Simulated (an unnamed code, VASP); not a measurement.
## Cross-check of TaN between VASP and the unnamed code

Aim: how closely do two programs agree when they are given the same cell, functional and k mesh? The cell is taken from a series of runs on this material, whose earlier steps may have relaxed, scaled, displaced or heated it; both programs get it as it stands.

Calculated with the unnamed code; plane waves, with VASP 6.6.1 beside it; PBEsol.

### 1. Set-up

Symmetry: I-42m, No. 121, tetragonal system. Conventional cell: a = 4.375 Å, b = 4.375 Å, c = 8.750 Å, α = 90.00°, β = 90.00°, γ = 90.00°. Nearest to Ta lie 6 N at 2.16 to 2.21 Å. Nearest to N lie 6 Ta at 2.16 to 2.21 Å. Farther neighbours and most contacts between anions are not listed.

Coordinates:

```cif
data_structure
_symmetry_space_group_name_H-M 'I-42m'
_symmetry_Int_Tables_number 121
_cell_length_a 4.3748
_cell_length_b 4.3748
_cell_length_c 8.7496
_cell_angle_alpha 90.000
_cell_angle_beta 90.000
_cell_angle_gamma 90.000
_cell_volume 167.46
loop_
_atom_site_label
_atom_site_type_symbol
_atom_site_symmetry_multiplicity
_atom_site_Wyckoff_symbol
_atom_site_fract_x
_atom_site_fract_y
_atom_site_fract_z
_atom_site_occupancy
Ta1 Ta 8 i 0.25735 0.74265 0.37500 1
N1 N 8 i 0.76293 0.23707 0.62500 1
```

### 2. The unnamed code: single point, PBEsol, pair 1

The unnamed code runs on its PAW soft_1 files.

A single point takes one fixed geometry, so differences don't come from the geometry; what else differs is listed under the comparison.

Contents of input.yaml:

```yaml
crystal:
  lattice:
    - [0.0, 0.0, -4.3747874036]
    - [4.3747874036, 0.0, 0.0]
    - [2.1873937018, -4.3747874036, -2.1873937018]
  atoms:
    - { symbol: Ta, position: [0.4926515104, -0.0073484896, 0.0] }
    - { symbol: Ta, position: [0.0073484896, 0.5073484896, 0.0] }
    - { symbol: Ta, position: [0.2426515104, 0.2573484896, 0.5] }
    - { symbol: Ta, position: [0.7573484896, 0.7426515104, 0.5] }
    - { symbol: "N", position: [0.7370694191, 0.2370694191, 0.5] }
    - { symbol: "N", position: [0.2629305809, 0.7629305809, 0.5] }
    - { symbol: "N", position: [0.5129305809, 0.4870694191, 0.0] }
    - { symbol: "N", position: [-0.0129305809, 0.0129305809, 0.0] }
kpoints:
  mp_grid: { grid: [10, 10, 10] }
hamiltonian:
  xc: pbesol
  pseudopotentials: { kind: paw, paw: { folder: soft_1 }, xc_functional: pbe }
scf:
  occupations: { method: methfessel_paxton, width: 0.2 }
output:
  forces: true
  stress: true
  eigenvalues: true
```

Launch:

```sh
dft run input.yaml --threads 4 --pin off --max-ram 10240MiB --backend cpu --events-out ev --progress --plain --runs-dir out
```

Numbers of over 12 decimals in the logs are rounded to 6 here.

Output:

```text
Engine: dft, aarch64-unknown-linux-gnu
Pseudopotentials: kind: paw
Pseudopotential: Ta, paw, valence charge 13, recommended cutoff 420 eV (normal), soft_1/Ta.paw
Pseudopotential: N, paw, valence charge 5, recommended cutoff 420 eV (normal), soft_1/N.paw
Functional definition: PBEsol
  exchange = pbesol_x
  correlation = pbesol_c
Crystal: 8 atoms, lattice volume = 83.728 Å³
Basis set: ecut = 420 eV, 1647 PW (Γ), exchange–correlation on 60×60×72 points (8 copies of the dense FFT grid, shifted against one another)
Bands: 44, of which v1, the nominal top of the filled ones, is band 36 counted from 1 (35 counted from 0)
Symmetry: 8 space group operations
Space group: I-42m (ITA 121), of the structure as read, at distance tolerance 4.4e-5 Å
k-points: 102 of 1000 (time reversal used)
Non-local potential: Ta, projectors of the file, l = 0: 3, l = 1: 2, l = 2: 2, l = 3: 1
Non-local potential: N, projectors of the file, l = 0: 2, l = 1: 2, l = 2: 1
PAW form: soft (Blöchl's): semilocal exchange-correlation on the pseudo side does not see the compensation charge
PAW frozen core: Ta, regenerated for the run's functional, and the local potential with it (the file was generated under x = pbe(κ = 0.804, μ = 0.219515), c = pbe(β = 0.066725))
PAW frozen core: N, regenerated for the run's functional, and the local potential with it (the file was generated under x = pbe(κ = 0.804, μ = 0.219515), c = pbe(β = 0.066725))
PAW one-centre angular grid: Ta, 590 points (default); XC on 64 Gauss nodes
PAW one-centre angular grid: N, 110 points (default); XC on 64 Gauss nodes
Initial density: superposition of atomic densities (chi_scale 0.1, normalization cell, long waves kept (reshape's long-wave potential 0.00 eV rms))
Initial wavefunctions: pseudopotential atomic-orbital guess
Functional: x = pbesol(κ = 0.804, μ = 0.123457), c = pbesol(β = 0.046)
SCF iter   1: F=—  HF=-40752.381168 eV  |F-HF|=—  |Δ(HF+E_count)|=         —  Δρ=4.86e-2  dr2=1.95e0  ethr=3.10e-3  ⟨swp⟩=4.7  Hψ=16529  notcnv=0
preconditioner: auto → Kerker (q_TF=auto, 2.661 Å⁻¹)  [metal: Δε(μ)=0.010 eV  Ē_g=10.054 eV  σ=0.200 eV  W_gap=0.04  n_scr=30 (ndim 8)  ℏωp=25.7 eV  f_vac=0.000  D(μ)=2.75/eV (n_scr^D=14)]
SCF iter   2: F=—  HF=-40752.047694 eV  |F-HF|=—  |Δ(HF+E_count)|=   3.33e-1  S|Δr|=    0.00e0  Δρ=2.60e-2  dr2=2.88e-1  ethr=2.71e-3  ⟨swp⟩=2.0  Hψ=7474  notcnv=0  defer=146
SCF iter   3: F=—  HF=-40752.016610 eV  |F-HF|=—  |Δ(HF+E_count)|=   3.11e-2  S|Δr|=    0.00e0  Δρ=1.02e-2  dr2=5.02e-2  ethr=3.99e-4  ⟨swp⟩=1.0  Hψ=4334  notcnv=0  defer=146
SCF iter   4: F=—  HF=-40752.007488 eV  |F-HF|=—  |Δ(HF+E_count)|=   9.12e-3  S|Δr|=    0.00e0  Δρ=1.12e-3  dr2=1.46e-3  ethr=6.97e-5  ⟨swp⟩=2.6  Hψ=5887  notcnv=0  defer=146
SCF iter   5: F=—  HF=-40752.007179 eV  |F-HF|=—  |Δ(HF+E_count)|=   3.09e-4  S|Δr|=    0.00e0  Δρ=4.21e-4  dr2=1.92e-4  ethr=2.03e-6  ⟨swp⟩=2.0  Hψ=6386  notcnv=0  defer=146
SCF iter   6: F=—  HF=-40752.007135 eV  |F-HF|=—  |Δ(HF+E_count)|=   4.41e-5  S|Δr|=    0.00e0  Δρ=4.84e-5  dr2=3.04e-6  ethr=2.67e-7  ⟨swp⟩=2.0  Hψ=6375  notcnv=0  defer=146
SCF iter   7: F=—  HF=-40752.007078 eV  |F-HF|=—  |Δ(HF+E_count)|=   5.67e-5  S|Δr|=    0.00e0  Δρ=1.06e-5  dr2=1.14e-7  ethr=4.22e-9  ⟨swp⟩=2.0  Hψ=6448  notcnv=0  defer=154
SCF iter   8: F=-40752.007078 eV  HF=-40752.007078 eV  |F-HF|=1.88e-9  |Δ(HF+E_count)|=   2.10e-8  S|Δr|=    0.00e0  Δρ=1.61e-6  dr2=3.13e-9  ethr=1.39e-10  ⟨swp⟩=9.7  Hψ=18200  notcnv=0
SCF 1 converged in 8 iterations: F = -40752.007078 eV  dr2 = 3.13e-9
  greatest PAW one-centre occupation: 0.999 electrons in one spin orbital (limit 2), on the Ta atom at site 3 (counted from 0), in its partial waves of l = 0
SCF converged after 8 iterations
Stability not checked: this state was not tested for a lower state beside it, because cold or Methfessel-Paxton smearing, or corrected tetrahedra, fill the levels in a way that the test cannot read (fill_not_monotonic; see scf.lower_state_search)
Free energy (F): -40752.007078 eV
Harris-Foulkes:  -40752.007078 eV  (|F-HF|=1.88e-9)
Internal energy: -40752.008638 eV  (E = F + TS)
E sigma→0 (E₀):  -40752.007468 eV
Entropy (-TS):   0.001559 eV (0.195 meV/atom)
Fermi energy:    21.698959 eV
--- Per-component energies (eV) ---
  E_band       = -170.606186
  E_kinetic    = 2102.591825
  E_local      = -2238.398322  (includes V_loc(G=0)·N_el)
  E_nonlocal   = 105.989372
  E_hartree    = 801.669871
  E_xc         = -1517.525275
  E_vxc        = -1242.866343  (∫ρ·V_xc dr)
  E_paw        = -33218.902583  (= ΣΔE_a)
  E_vpaw       = -501.266442  (= ΣTr[D̂ρ^β])
  E_aug_tail   = 0.003646  (compensation charges beyond the density's cutoff)
  E_ewald      = -6788.404418
  E_core_change = 0.967246  (= ΣΔE_core)
  E_smearing   = 0.001559  (= −TS)
  E_closure    = -0.000000  (closes the sum)
  Σ components = -40752.007078   (vs F -40752.007078, Δ=0.00e0)
--- Forces (eV/Å), atoms counted from 1 ---
  atom   1  Ta    -0.48889097    -0.13549180     0.48889097
  atom   2  Ta     0.48889097    -0.13549180    -0.48889097
  atom   3  Ta     0.48889097     0.13549180     0.48889097
  atom   4  Ta    -0.48889097     0.13549180    -0.48889097
  atom   5  N      0.02552951    -0.01740343    -0.02552951
  atom   6  N     -0.02552951    -0.01740343     0.02552951
  atom   7  N      0.02552951     0.01740343     0.02552951
  atom   8  N     -0.02552951     0.01740343    -0.02552951
  max |Σ_I F_I| component: 4.86e-17 eV/Å
--- Stress (GPa, compression-positive) ---
        0.747345       0.000000       0.000000
        0.000000      -1.645294       0.000000
        0.000000       0.000000       0.747345
  P = ⅓ Tr σ = -0.0502 GPa (-0.502 kbar)
--- Band table (eV; the first three rows and the last of 102) ---
  k-point 0: bands = [... 32 lower, 17.9511, 19.5959, 19.6143, 19.6143, 21.2777, 21.5380, 21.5403, 21.6247, ... 4 higher]
  k-point 1: bands = [... 32 lower, 17.7577, 19.4526, 19.9392, 19.9392, 20.3549, 20.5148, 21.9321, 22.3113, ... 4 higher]
  k-point 2: bands = [... 32 lower, 17.4163, 19.0192, 19.2994, 19.5628, 20.6667, 20.6667, 22.0991, 22.9025, ... 4 higher]
  k-point 101: bands = [... 32 lower, 21.9661, 22.2641, 22.4544, 22.6373, 22.9515, 23.0243, 23.1983, 23.2135, ... 4 higher]
```

It took 9.3 s on 4 threads of Arm Neoverse V1, shared host; peak memory 0.53 GiB.

The run ends at a pressure of -0.05 GPa, with forces up to 0.70 eV/Å.

### 3. VASP: single point, PBEsol, pair 1

The same cell, functional, mesh and smearing now go to VASP, with its own data sets.

Lines of VASP's logs that name or quote its potential files are left out.

Contents of INCAR:

```
SYSTEM = TaN
PREC = Accurate
ENCUT = 600
EDIFF = 1E-06
NELM = 120
ISMEAR = 1
SIGMA = 0.2
LREAL = .FALSE.
ALGO = Normal
GGA = PS
NBANDS = 44
LASPH = .TRUE.
LORBIT = 11
LWAVE = .FALSE.
LCHARG = .FALSE.
ISIF = 2
GGA_COMPAT = .FALSE.
KPAR = 2
```

Contents of POSCAR:

```
TaN
1.0
    0.0000000000      0.0000000000     -4.3747874036
    4.3747874036      0.0000000000      0.0000000000
    2.1873937018     -4.3747874036     -2.1873937018
Ta N
4 4
Direct
    0.4926515104      0.9926515104      0.0000000000
    0.0073484896      0.5073484896      0.0000000000
    0.2426515104      0.2573484896      0.5000000000
    0.7573484896      0.7426515104      0.5000000000
    0.7370694191      0.2370694191      0.5000000000
    0.2629305809      0.7629305809      0.5000000000
    0.5129305809      0.4870694191      0.0000000000
    0.9870694191      0.0129305809      0.0000000000
```

Contents of KPOINTS:

```
Automatic mesh
0
Gamma
10 10 10
0 0 0
```

Potentials, in the order of the species: Ta_sv_GW and N (PBE family, release 64).

Launch:

```sh
mpirun -np 2 vasp_std
```

Output:

```text
[banner, memory and clock lines left out]
running    2 mpi-ranks, on    1 nodes
 distrk:  each k-point on    1 cores,    2 groups
 distr:  one band on    1 cores,    1 groups

 POSCAR found type information on POSCAR TaN
 POSCAR found :  2 types and       8 ions
|                                                                             |
|               ----> ADVICE to this user running VASP <----                  |
|                                                                             |
|     You enforced a specific xc type in the INCAR file but a different       |
|     [... a line on the potential file left out ...]
|     I HOPE YOU KNOW WHAT YOU ARE DOING!                                     |
|                                                                             |

 LDA part: xc-table for (Slater+PW92), standard interpolation
 POSCAR, INCAR and KPOINTS ok, starting setup
 FFT: planning ... GRIDC
 FFT: planning ... GRID_SOFT
 FFT: planning ... GRID
 WAVECAR not read
 entering main loop
       N       E                     dE             d eps       ncg     rms          rms(c)
DAV:   1     0.696388433280E+03    0.69639E+03   -0.49290E+04  8984   0.188E+03
DAV:   2    -0.607318405207E+02   -0.75712E+03   -0.74375E+03 11360   0.480E+02
DAV:   3    -0.117189134272E+03   -0.56457E+02   -0.55824E+02 11840   0.132E+02
DAV:   4    -0.118866673758E+03   -0.16775E+01   -0.16685E+01 11688   0.213E+01
DAV:   5    -0.118889987953E+03   -0.23314E-01   -0.23224E-01 11632   0.278E+00    0.101E+02
DAV:   6    -0.103468661645E+03    0.15421E+02   -0.80601E+01 10656   0.367E+01    0.133E+02
DAV:   7    -0.104040527538E+03   -0.57187E+00   -0.48533E+00 11804   0.101E+01    0.112E+02
DAV:   8    -0.104431535820E+03   -0.39101E+00   -0.99760E+00 10576   0.119E+01    0.113E+02
DAV:   9    -0.103981884118E+03    0.44965E+00   -0.10114E+00 10132   0.666E+00    0.218E+02
DAV:  10    -0.106528406234E+03   -0.25465E+01   -0.41256E+00 10640   0.869E+00    0.311E+02
DAV:  11    -0.105298361716E+03    0.12300E+01   -0.72032E-01 10496   0.390E+00    0.254E+02
DAV:  12    -0.103832998485E+03    0.14654E+01   -0.21539E+00 10660   0.625E+00    0.155E+02
DAV:  13    -0.103339947839E+03    0.49305E+00   -0.84816E-01 11424   0.398E+00    0.829E+01
DAV:  14    -0.103145711765E+03    0.19424E+00   -0.42913E-01 11028   0.265E+00    0.255E+01
DAV:  15    -0.103110139023E+03    0.35573E-01   -0.14377E-01 11640   0.160E+00    0.771E-01
DAV:  16    -0.103108852843E+03    0.12862E-02   -0.74197E-03 12436   0.381E-01    0.496E+00
DAV:  17    -0.103109093100E+03   -0.24026E-03   -0.24394E-03 11292   0.183E-01    0.213E+00
DAV:  18    -0.103108823294E+03    0.26981E-03   -0.13372E-03 10700   0.146E-01    0.595E-01
DAV:  19    -0.103108828628E+03   -0.53347E-05   -0.58316E-05 10684   0.384E-02    0.252E-01
DAV:  20    -0.103108828896E+03   -0.26763E-06   -0.13139E-06  7112   0.762E-03
   1 F= -.10310883E+03 E0= -.10310934E+03  d E =0.153727E-02
```

OUTCAR, selected parts (step 3):

```text
ion  position               nearest neighbor table
   1  0.493  0.993  0.000-   7 2.16   8 2.16   5 2.19   6 2.19   7 2.21   8 2.21   2 3.00   4 3.05
                             3 3.05   4 3.09   3 3.09   4 3.09   3 3.09   2 3.09   2 3.09   3 3.14
   2  0.007  0.507  0.000-   7 2.16   8 2.16   6 2.19   5 2.19   7 2.21   8 2.21   1 3.00   3 3.05
                             4 3.05   4 3.09   3 3.09   3 3.09   4 3.09   1 3.09   1 3.09   4 3.14
   3  0.243  0.257  0.500-   5 2.16   6 2.16   8 2.19   7 2.19   6 2.21   5 2.21   4 3.00   1 3.05
                             2 3.05   2 3.09   1 3.09   1 3.09   2 3.09   4 3.09   4 3.09   2 3.14
   4  0.757  0.743  0.500-   5 2.16   6 2.16   7 2.19   8 2.19   6 2.21   5 2.21   3 3.00   1 3.05
                             2 3.05   2 3.09   1 3.09   1 3.09   2 3.09   3 3.09   3 3.09   2 3.14
   5  0.737  0.237  0.500-   3 2.16   4 2.16   1 2.19   2 2.19   3 2.21   4 2.21
   6  0.263  0.763  0.500-   3 2.16   4 2.16   2 2.19   1 2.19   3 2.21   4 2.21
   7  0.513  0.487  0.000-   1 2.16   2 2.16   4 2.19   3 2.19   1 2.21   2 2.21
   8  0.987  0.013  0.000-   1 2.16   2 2.16   3 2.19   4 2.19   1 2.21   2 2.21

  LATTYP: Found a body centered tetragonal cell.
 ALAT       =     4.3747874036
 C/A-ratio  =     2.0000000000

 Subroutine GETGRP returns: Found  8 space group operations
 (whereof  2 operations were pure point group operations)

The static configuration has the point symmetry C_1h.
 The point group associated with its full space group is D_2d.

 Found    102 irreducible k-points:

   k-points           NKPTS =    102   k-points in BZ     NKDIM =    102   number of bands    NBANDS=     44

   dimension x,y,z NGX =    36 NGY =   36 NGZ =   48
   dimension x,y,z NGXF=    72 NGYF=   72 NGZF=   96

   ENCUT  =  600.0 eV  44.10 Ry    6.64 a.u.   8.74  8.74 10.70*2*pi/ulx,y,z

   NELECT =      72.0000    total number of electrons

 k-points in reciprocal lattice and weights: Automatic mesh
   0.00000000  0.00000000  0.00000000       0.001
   0.10000000  0.00000000  0.00000000       0.008
   0.20000000  0.00000000  0.00000000       0.008
   0.30000000  0.00000000  0.00000000       0.008
   0.40000000  0.00000000  0.00000000       0.008
   0.50000000  0.00000000  0.00000000       0.004
   0.10000000  0.10000000  0.00000000       0.008
   0.20000000  0.10000000  0.00000000       0.016
   0.30000000  0.10000000 -0.00000000       0.016
[...]
-0.10000000 -0.10000000  0.40000000       0.004
   0.00000000  0.00000000  0.50000000       0.001

 average (electrostatic) potential at core
       1 -80.8171       2 -80.8171       3 -80.8171       4 -80.8171       5 -56.8415
       6 -56.8415       7 -56.8415       8 -56.8415

 E-fermi :  13.8009

 k-point     1 :       0.0000    0.0000    0.0000
  band No.  band energies     occupation
    ...
     36      11.7102      2.00000
     37      13.3780      2.01087
     38      13.6417      1.97785
     39      13.6434      1.97348
     40      13.7283      1.57161
     41      13.9442      0.06869
     42      14.3199     -0.00150
     43      15.5744     -0.00000
     44      16.1463     -0.00000

 k-point     2 :       0.1000    0.0000    0.0000
  band No.  band energies     occupation
    ...
     34      11.6612      2.00000
     35      11.9727      2.00000
     36      12.0767      2.00000
     37      13.0567      2.00000
     38      13.1724      2.00008
     39      14.0016     -0.05101
     40      14.2429     -0.00765
     41      14.3166     -0.00162
     42      14.7248     -0.00000
     43      15.9218     -0.00000
    ...

 k-point     3 :       0.2000    0.0000    0.0000
  band No.  band energies     occupation
    ...
     34      11.5550      2.00000
     35      12.4896      2.00000
     36      12.6861      2.00000
     37      12.8209      2.00000
     38      12.8547      2.00000
     39      14.3974     -0.00021
     40      14.9460     -0.00000
     41      15.0263     -0.00000
     42      15.5385     -0.00000
     43      16.7137     -0.00000
    ...

  Total        0.5522332     -0.7024597      0.5522332      0.0000000      0.0000000     -0.0000000
  in kB       10.5672568    -13.4419140     10.5672568      0.0000000      0.0000000     -0.0000000
  external PRESSURE =       2.5641999 kB  Pullay stress =       0.0000000 kB

  energy-cutoff  :      600.00
  volume of cell :       83.73
      direct lattice vectors                 reciprocal lattice vectors
     0.000000000  0.000000000 -4.374787404     0.000000000  0.114291268 -0.228582536
     4.374787404  0.000000000  0.000000000     0.228582536  0.114291268  0.000000000
     2.187393702 -4.374787404 -2.187393702     0.000000000 -0.228582536  0.000000000

 POSITION                                       TOTAL-FORCE (eV/Angst)
 -----------------------------------------------------------------------------------
      4.34264      0.00000     -2.15525        -0.493925     -0.135783      0.493925
      2.21954      0.00000     -0.03215         0.493925     -0.135783     -0.493925
      2.21954     -2.18739     -2.15525         0.493925      0.135783      0.493925
      4.34264     -2.18739     -4.40694        -0.493925      0.135783     -0.493925
      2.13083     -2.18739     -4.31822         0.027412     -0.017363     -0.027412
      4.43136     -2.18739     -2.24396        -0.027412     -0.017363      0.027412
      2.13083      0.00000     -2.24396         0.027412      0.017363      0.027412
      0.05657      0.00000     -4.31822        -0.027412      0.017363     -0.027412
 -----------------------------------------------------------------------------------
    total drift:                                0.000000      0.000000     -0.000000

  FREE ENERGIE OF THE ION-ELECTRON SYSTEM (eV)
  ---------------------------------------------------
  free  energy   TOTEN  =      -103.1088288960 eV

  energy  without entropy=     -103.1103661649  energy(sigma->0) =     -103.10934132

 total charge
# of ion       s       p       d       f       tot
--------------------------------------------------
    1        3.150   6.049   2.433   0.138  11.769
    2        3.150   6.049   2.433   0.138  11.769
    3        3.150   6.049   2.433   0.138  11.769
    4        3.150   6.049   2.433   0.138  11.769
    5        1.220   2.531   0.000   0.000   3.751
    6        1.220   2.531   0.000   0.000   3.751
    7        1.220   2.531   0.000   0.000   3.751
    8        1.220   2.531   0.000   0.000   3.751
--------------------------------------------------
tot         17.479  34.318   9.731   0.552  62.081

[... 3 further parts left out ...]
```

The run ends at a pressure of 0.26 GPa, with forces up to 0.71 eV/Å.

### 4. Differences

Known differences besides the potentials themselves: VASP's data sets are picked here by the valence electrons of the unnamed code's; the cutoff is 420 eV in the unnamed code and 600 eV in VASP; the unnamed code makes its cores anew for this functional, VASP keeps those of its PBE data sets. Total energies have different zeros and are not compared.

Both answers:

| quantity | unnamed code | VASP | difference |
| --- | --- | --- | --- |
| pressure (GPa) | -0.05 | 0.26 | -0.31 |

Forces (eV/Å; atoms numbered as in POSCAR):

| atom | unnamed code x, y, z | VASP x, y, z |
| --- | --- | --- |
| Ta1 | -0.489, -0.135, 0.489 | -0.494, -0.136, 0.494 |
| Ta2 | 0.489, -0.135, -0.489 | 0.494, -0.136, -0.494 |
| Ta3 | 0.489, 0.135, 0.489 | 0.494, 0.136, 0.494 |
| Ta4 | -0.489, 0.135, -0.489 | -0.494, 0.136, -0.494 |
| N5 | 0.026, -0.017, -0.026 | 0.027, -0.017, -0.027 |
| N6 | -0.026, -0.017, 0.026 | -0.027, -0.017, 0.027 |
| N7 | 0.026, 0.017, 0.026 | 0.027, 0.017, 0.027 |
| N8 | -0.026, 0.017, -0.026 | -0.027, 0.017, -0.027 |

The forces differ by 3.1 meV/Å r.m.s., which is 1.1 % of the r.m.s. force of 0.291 eV/Å (both taken over all components). VASP's last cycles still show a density residual of 3e-02, so its state may not be settled.

(Part 1 of 2 ends here.)

[Lines on the potential files, build, host, timing and source positions are cut from VASP's logs without a mark.]

[Logs are printed without paths, hosts, clocks, repeated set-up lines and the standing remarks that a program may print on its own settings, such as how far it seeks lower states.]

[Hosts, paths, dates, database ids (printed as entryN), source tags and the programs' standing remarks are cut or masked in the printed files.]

[VASP runs that did not converge can be left out without a line of their own.]
